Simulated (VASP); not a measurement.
The system is Mg2Ti.

```
Ti Mg
1.0
     5.77330   -1.48006    0.00000
     5.77330    1.48006    0.00000
    -1.63942    0.00000    7.15086
Ti Mg
2 4
Cartesian
  8.5960 0.0000 2.7233
  1.3111 0.0000 4.4276
  1.5986 0.0000 0.1654
  5.6016 0.0000 2.2310
  4.3056 0.0000 4.9199
  8.3086 0.0000 6.9854
```

The cell comes from a database or a generator and needn't be the stable form of this composition.

```yaml
Program: VASP 6.6.1
Task: single point
Functional: PBE
Potentials_or_basis: VASP PAW PBE potentials, release 64 (Ti_sv, Mg)
Cutoff: 520 eV
k_mesh: 9 × 9 × 4
Occupations: fermi-dirac, width 0.05 eV
Spin: no spin polarisation
```

On this cell: pressure 0.3 GPa; largest force 0.072 eV/Å; band gap on the k mesh none (metal or under the smearing width).

The same run follows on a disturbed copy (atoms moved at random, drawn with an rms of 0.05 Å):

```
CELL_PARAMETERS angstrom
5.77330 -1.48006 0.00000
5.77330 1.48006 0.00000
-1.63942 0.00000 7.15086
ATOMIC_POSITIONS crystal
Ti 0.81599 0.78061 0.38989
Ti 0.21787 0.17591 0.61793
Mg 0.14564 0.13162 0.02546
Mg 0.54148 0.51945 0.30627
Mg 0.46678 0.47891 0.69018
Mg 0.85269 0.86330 0.97751
```

Q: What does the disturbed cell give?

A: The energy (extrapolated to zero smearing) moves by +5.6 meV/atom; pressure 0.4 GPa; largest force 0.316 eV/Å; band gap on the k mesh none (metal or under the smearing width).

Forces in eV/Å, atoms in the order of the input:
```
Ti   0.091  0.047 -0.299
Ti   0.142  0.111  0.218
Mg   0.173  0.018 -0.097
Mg  -0.196 -0.007  0.165
Mg  -0.130 -0.104 -0.008
Mg  -0.080 -0.065  0.021
```

Stress tensor (GPa, compression positive):
```
 0.27 -0.02 -0.35
-0.02  0.39  0.02
-0.35  0.02  0.61
```

Cost: of two timed runs behind this (PBE single point; inputs of 6 atoms), the shorter needed 10 min of wall time and the longer 17 min, on one MPI rank of Intel Xeon Platinum 8559C (Emerald Rapids). Launch command: `mpirun -np 1 vasp_std > vasp.out`. The hosts were shared with other jobs.
